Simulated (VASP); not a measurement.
# LiCuOF (P1) in VASP: further runs

Runs on LiCuOF. Level: PBEsol. Tasks: single point.

All numbers are computed with VASP 6.6.1; they aren't measurements. Logs are shortened: lines on timing, memory, paths and dates and some standing lists are left out, and cuts for length are marked.

**1. The cell of the first run**

The typed cell holds 8 atoms: a = 5.589 Å, b = 2.794 Å, c = 4.988 Å, α = 90.00°, β = 90.00°, γ = 90.00°.

**2. Single point, PBEsol**

The input, INCAR:

```
SYSTEM = LiCuOF
PREC = Accurate
ENCUT = 650
EDIFF = 1E-6
ISMEAR = -1
SIGMA = 0.1
LREAL = .False.
LASPH = .True.
NELM = 120
ALGO = Normal
ISIF = 2
LWAVE = .False.
LCHARG = .True.
GGA = PS
LELF = .True.
LVHAR = .True.
NBANDS = 37
GGA_COMPAT = .False.
```

The input, KPOINTS:

```
Automatic mesh
0
Gamma
  2 3 2
  0 0 0
```

The input, POSCAR:

```
LiCuOF
1.0
    5.5889960000      0.0000000000      0.0000000000
    0.0000000000      2.7944980000      0.0000000000
    0.0000000000      0.0000000000      4.9883930000
Li Cu O F
2 2 2 2
Direct
    0.1956009630      0.5139581420      0.5039635009
    0.7170957002      0.4817852795      0.5471096604
   -0.0102292075     -0.0200204115     -0.0229574935
    0.5020322076      0.0151086170      0.0227037044
    0.2802905924      0.5464970810     -0.0103756861
    0.7718919462      0.4166462098      0.0021475854
    0.0367905076      0.0295301696      0.5171376834
    0.4785743271      0.0194911573      0.4719838633
```

Potentials or basis: VASP PAW PBE potentials, release 64 (Li_sv, Cu, O, F).

On the command line:

```
$ cat potpaw_PBE.64/Li_sv/POTCAR potpaw_PBE.64/Cu/POTCAR potpaw_PBE.64/O/POTCAR potpaw_PBE.64/F/POTCAR > POTCAR
$ mpirun -np 1 vasp_std > vasp.out
```

OUTCAR:

```text
SYSTEM = LiCuOF
   PREC = Accurate
   ENCUT = 650
   EDIFF = 1E-6
   ISMEAR = -1
   LREAL = .False.
   LASPH = .True.
   NELM = 120
   ISIF = 2
   GGA = PS

 ion  position               nearest neighbor table
   1  0.196  0.514  0.504-   7 1.62   7 1.69   8 2.11   8 2.13
   2  0.717  0.482  0.547-   8 1.89   8 2.04   7 2.19
   3  0.990  0.980  0.977-   6 1.73   6 1.99   5 2.03   5 2.27   7 2.31   4 2.74
   4  0.502  0.015  0.023-   5 1.81   6 1.88   5 1.94   8 2.25   6 2.25   3 2.74
   5  0.280  0.546  0.990-   4 1.81   4 1.94   3 2.03   3 2.27
   6  0.772  0.417  0.002-   3 1.73   4 1.88   3 1.99   4 2.25
   7  0.037  0.030  0.517-   1 1.62   1 1.69   2 2.19   3 2.31
   8  0.479  0.019  0.472-   2 1.89   2 2.04   1 2.11   1 2.13   4 2.25

  LATTYP: Found a simple orthorhombic cell.
 ALAT       =     2.7944980000
 B/A-ratio  =     1.7850766041
 C/A-ratio  =     2.0000000000

  Lattice vectors:

 A1 = (   0.0000000000,   2.7944980000,   0.0000000000)
 A2 = (   0.0000000000,   0.0000000000,   4.9883930000)
 A3 = (   5.5889960000,   0.0000000000,   0.0000000000)

Analysis of symmetry for initial positions (statically):
=====================================================================
 Subroutine PRICEL returns:
 Original cell was already a primitive cell.

 Routine SETGRP: Setting up the symmetry group for a
 simple orthorhombic supercell.

 Subroutine GETGRP returns: Found  1 space group operations
 (whereof  1 operations were pure point group operations)
 out of a pool of  8 trial point group operations.

The static configuration has the point symmetry C_1 .

Analysis of symmetry for dynamics (positions and initial velocities):
=====================================================================
 Subroutine PRICEL returns:
 Original cell was already a primitive cell.

 Routine SETGRP: Setting up the symmetry group for a
 simple orthorhombic supercell.

 Subroutine GETGRP returns: Found  1 space group operations
 (whereof  1 operations were pure point group operations)
 out of a pool of  8 trial point group operations.

The dynamic configuration has the point symmetry C_1 .

 Subroutine INISYM returns: Found  1 space group operations
 (whereof  1 operations are pure point group operations),
 and found     1 'primitive' translations

----------------------------------------------------------------------------------------

                                     Primitive cell

  volume of cell :      77.9109

  direct lattice vectors                    reciprocal lattice vectors
     5.588996000  0.000000000  0.000000000     0.178923012  0.000000000  0.000000000
     0.000000000  2.794498000  0.000000000     0.000000000  0.357846025  0.000000000
     0.000000000  0.000000000  4.988393000     0.000000000  0.000000000  0.200465360

  length of vectors
     5.588996000  2.794498000  4.988393000     0.178923012  0.357846025  0.200465360

  position of ions in fractional coordinates (direct lattice)
     0.195600963  0.513958142  0.503963501
     0.717095700  0.481785280  0.547109660
     0.989770793  0.979979589  0.977042506
     0.502032208  0.015108617  0.022703704
     0.280290592  0.546497081  0.989624314
     0.771891946  0.416646210  0.002147585
     0.036790508  0.029530170  0.517137683
     0.478574327  0.019491157  0.471983863

  ion indices of the primitive-cell ions
   primitive index   ion index
                 1           1
                 2           2
                 3           3
                 4           4
                 5           5
                 6           6
                 7           7
                 8           8

----------------------------------------------------------------------------------------

 KPOINTS: Automatic mesh

Automatic generation of k-mesh.
 Grid dimensions read from file:
 generate k-points for:    2    3    2

 Generating k-lattice:

  Cartesian coordinates                     Fractional coordinates (reciprocal lattice)
     0.089461506  0.000000000  0.000000000     0.500000000  0.000000000  0.000000000
     0.000000000  0.119282008  0.000000000     0.000000000  0.333333333  0.000000000
     0.000000000  0.000000000  0.100232680     0.000000000  0.000000000  0.500000000

  Length of vectors
     0.089461506  0.119282008  0.100232680

  Shift w.r.t. Gamma in fractional coordinates (k-lattice)
     0.000000000  0.000000000  0.000000000

 Subroutine IBZKPT returns following result:
 ===========================================

 Found      8 irreducible k-points:

 Following reciprocal coordinates:
            Coordinates               Weight
  0.000000  0.000000  0.000000      1.000000
  0.500000  0.000000  0.000000      1.000000
  0.000000  0.333333  0.000000      2.000000
  0.500000  0.333333  0.000000      2.000000
  0.000000  0.000000  0.500000      1.000000
  0.500000  0.000000  0.500000      1.000000
  0.000000  0.333333  0.500000      2.000000
  0.500000  0.333333  0.500000      2.000000
   k-points           NKPTS =      8   k-points in BZ     NKDIM =      8   number of bands    NBANDS=     37
   number of dos      NEDOS =    301   number of ions     NIONS =      8
   total plane-waves  NPLWV =  48384
   dimension x,y,z NGX =    48 NGY =   24 NGZ =   42
   dimension x,y,z NGXF=    96 NGYF=   48 NGZF=   84
   ions per type =               2   2   2   2
   NGX,Y,Z   is equivalent  to a cutoff of  14.28, 14.28, 14.00 a.u.
   NGXF,Y,Z  is equivalent  to a cutoff of  28.56, 28.56, 27.99 a.u.
 SYSTEM =  LiCuOF
   PREC   = accura    normal or accurate (medium, high low for compatibility)
   ISTART =      0    job   : 0-new  1-cont  2-samecut
   ICHARG =      2    charge: 1-file 2-atom 10-const
   ISPIN  =      1    spin polarized calculation?
   LNONCOLLINEAR =      F non collinear calculations
   LSORBIT =      F    spin-orbit coupling
   LASPH  =      T    aspherical Exc in radial PAW
   ENCUT  =  650.0 eV  47.77 Ry    6.91 a.u.  11.62  5.81 10.37*2*pi/ulx,y,z
   NELM   =    120;   NELMIN=  2; NELMDL= -5     # of ELM steps
   EDIFF  = 0.1E-05   stopping-criterion for ELM
   LREAL  =      F    real-space projection
[... 7 lines left out ...]
   TEBEG  =    0.0;   TEEND  =   0.0 temperature during run
   PSTRESS=    0.0 pullay stress
   NELECT =      54.0000    total number of electrons
   NUPDOWN=      -1.0000    fix difference up-down
   EMIN   =  10.00;   EMAX   =-10.00  energy-range for DOS
   EFERMI =   0.00;   METHOD = LEGACY
   ISMEAR =    -1;   SIGMA  =   0.10  broadening in eV -4-tet -1-fermi 0-gaus
   EFERMI_NEDOS =   21; number of points for ismear=-14 and -15
   IALGO  =     38    algorithm
   IMIX   =      4    mixing-type and parameters
     AMIX     =   0.40;   BMIX     =  1.00
     AMIX_MAG =   1.60;   BMIX_MAG =  1.00
  volume/ion in A,a.u.               =       9.74        65.72
  Fermi-wavevector in a.u.,A,eV,Ry     =   1.448794  2.737824 28.558687  2.099004
  Thomas-Fermi vector in A             =   2.566594
   LORBIT       =      0    0 simple, 1 ext, 2 COOP (PROOUT), +10 PAW based schemes
   GGA     = PS    functional components
   LHFCALC =     F    Hartree Fock is set to
   AEXX    =    0.0000 exact exchange contribution
   IVDW    =     0    specifies the selected vdW correction
   LEPSILON=     F    determine dielectric tensor
   LRPA    =     F    only Hartree local field effects (RPA)
 non-spin polarized calculation
  energy-cutoff  :      650.00
  volume of cell :       77.91
 maximum number of plane-waves:      2960
 NGX is ok and might be reduce to    48
   NGX = 23   NGY = 11   NGZ = 21

 number of electron      54.0000005 magnetization

 Free energy of the ion-electron system (eV)
  ---------------------------------------------------
  ext. energy  EPLUGINS =         0.00000000
  ---------------------------------------------------
  free energy    TOTEN  =       -39.10569929 eV

  energy without entropy =      -39.01217094  energy(sigma->0) =      -39.05893511

 E-fermi :   3.2058     XC(G=0): -10.8640

 val. band max:        3.1648930603   @ k =   0.5000   0.3333   0.5000
 cond. band min:       3.5183871381   @ k =   0.5000   0.0000   0.0000
 fundamental gap:      0.3534940778
 Fermi energy:         3.2057677798

 k-point     1 :       0.0000    0.0000    0.0000
  band No.  band energies     occupation
      1     -40.8728      2.00000
      2     -39.6225      2.00000
      3     -19.6178      2.00000
      4     -18.9973      2.00000
      5     -15.8673      2.00000
      6     -14.7108      2.00000
[... 29 lines left out ...]
     36      15.1310      0.00000
     37      16.9110      0.00000

 k-point     2 :       0.5000    0.0000    0.0000
  band No.  band energies     occupation
      1     -40.8726      2.00000
      2     -39.6226      2.00000
      3     -19.6081      2.00000
      4     -19.0087      2.00000
      5     -15.6980      2.00000
      6     -14.9418      2.00000
[... 29 lines left out ...]
     36      15.5976      0.00000
     37      15.8224      0.00000

 k-point     3 :       0.0000    0.3333    0.0000
  band No.  band energies     occupation
      1     -40.8572      2.00000
      2     -39.5872      2.00000
      3     -19.6118      2.00000
      4     -18.8103      2.00000
      5     -15.3376      2.00000
      6     -14.4806      2.00000
[... 29 lines left out ...]
     36      14.4873      0.00000
     37      14.9840      0.00000

 k-point     4 :       0.5000    0.3333    0.0000
  band No.  band energies     occupation
      1     -40.8571      2.00000
      2     -39.5873      2.00000
      3     -19.5955      2.00000
      4     -18.8309      2.00000
      5     -15.2934      2.00000
      6     -14.5336      2.00000
[... 29 lines left out ...]
     36      15.2185      0.00000
     37      15.5759      0.00000

 k-point     5 :       0.0000    0.0000    0.5000
  band No.  band energies     occupation
      1     -40.8727      2.00000
      2     -39.6224      2.00000
      3     -19.6066      2.00000
      4     -18.9874      2.00000
      5     -15.8949      2.00000
      6     -14.7202      2.00000
[... 29 lines left out ...]
     36      15.7703      0.00000
     37      16.7201      0.00000

 k-point     6 :       0.5000    0.0000    0.5000
  band No.  band energies     occupation
      1     -40.8726      2.00000
      2     -39.6226      2.00000
      3     -19.5990      2.00000
      4     -18.9968      2.00000
      5     -15.7137      2.00000
      6     -14.9665      2.00000
[... 29 lines left out ...]
     36      15.4896      0.00000
     37      16.0183      0.00000

 k-point     7 :       0.0000    0.3333    0.5000
  band No.  band energies     occupation
      1     -40.8571      2.00000
      2     -39.5871      2.00000
      3     -19.6054      2.00000
      4     -18.8041      2.00000
      5     -15.3463      2.00000
      6     -14.4859      2.00000
[... 29 lines left out ...]
     36      14.7764      0.00000
     37      15.1408      0.00000

 k-point     8 :       0.5000    0.3333    0.5000
  band No.  band energies     occupation
      1     -40.8570      2.00000
      2     -39.5873      2.00000
      3     -19.5899      2.00000
      4     -18.8237      2.00000
      5     -15.3001      2.00000
      6     -14.5414      2.00000
[... 29 lines left out ...]
     36      14.9687      0.00000
     37      15.7301      0.00000

------------------------ aborting loop because EDIFF is reached ----------------------------------------

  FORCE on cell =-STRESS in cart. coord.  units (eV):
  Direction    XX          YY          ZZ          XY          YZ          ZX
  --------------------------------------------------------------------------------------
  -------------------------------------------------------------------------------------
  Total        2.6674960      4.2046972     -0.1745956     -0.1139214      0.2415542     -0.5268631
  in kB       54.8549850     86.4663333     -3.5904224     -2.3427053      4.9673755    -10.8345307
  external PRESSURE =      45.9102986 kB  Pullay stress =       0.0000000 kB

 VOLUME and BASIS-vectors are now :
 -----------------------------------------------------------------------------
  energy-cutoff  :      650.00
  volume of cell :       77.91
      direct lattice vectors                 reciprocal lattice vectors
     5.588996000  0.000000000  0.000000000     0.178923012  0.000000000  0.000000000
     0.000000000  2.794498000  0.000000000     0.000000000  0.357846025  0.000000000
     0.000000000  0.000000000  4.988393000     0.000000000  0.000000000  0.200465360

 POSITION                                       TOTAL-FORCE (eV/Angst)
 -----------------------------------------------------------------------------------
      1.09321      1.43625      2.51397         2.159944      0.583080     -0.175119
      4.00785      1.34635      2.72920        -0.164409      0.067871     -0.206444
      5.53183      2.73855      4.87387         2.589777     -1.670275      0.267811
      2.80586      0.04222      0.11326         0.075687      0.144021      0.029904
      1.56654      1.52718      4.93664        -1.496608     -0.517774     -0.135716
      4.31410      1.16432      0.01071        -1.546230      2.166774     -0.170537
      0.20562      0.08252      2.57969        -2.576383     -0.586881      0.075741
      2.67475      0.05447      2.35444         0.958222     -0.186817      0.314359
 -----------------------------------------------------------------------------------
    total drift:                                0.000462     -0.000175      0.000204

  FREE ENERGIE OF THE ION-ELECTRON SYSTEM (eV)
  ---------------------------------------------------
  free  energy   TOTEN  =       -39.1056992894 eV

  energy  without entropy=      -39.0121709389  energy(sigma->0) =      -39.05893511
```

It took 38 s on 1 thread of Intel Xeon 8259CL, shared host; peak memory 0.22 GiB.

Results:

```
Free energy            : -39.1057 eV
Pressure               : 4.6 GPa
Largest force          : 3.093 eV/Å
Band gap on the k mesh : zero (bands 27 and 28 overlap by 0.61 eV)
```

Forces on the atoms (eV/Å):
```
Li   2.160  0.583 -0.175
Li  -0.164  0.068 -0.206
Cu   2.590 -1.670  0.268
Cu   0.076  0.144  0.030
O   -1.497 -0.518 -0.136
O   -1.546  2.167 -0.171
F   -2.576 -0.587  0.076
F    0.958 -0.187  0.314
```

Levels at points of the mesh, in eV from the Fermi level:
```
           k point  band 25  band 26  band 27  band 28  band 29  band 30
(0.00, 0.00, 0.00)    -1.15    -0.81    -0.19     1.40     2.96     7.31
(0.50, 0.00, 0.00)    -0.80    -0.71     0.31     0.42     4.61     5.09
(0.00, 0.00, 0.50)    -0.98    -0.32    -0.19     1.55     4.05     5.76
(0.50, 0.00, 0.50)    -0.71    -0.46     0.35     0.46     5.21     5.92
```

Caveat: the k points lie up to 0.75 Å⁻¹ apart, too coarse for converged energies and pressures of a metal; the PAW data sets were made with another functional, which shifts forces and pressure a little; semilocal functionals often make such compounds metallic where correlation or magnetic order opens a gap, which also shifts bond lengths.

[end of part 1 of 2]

The gap in the log of VASP goes by the Fermi energy; the results here count the filled bands.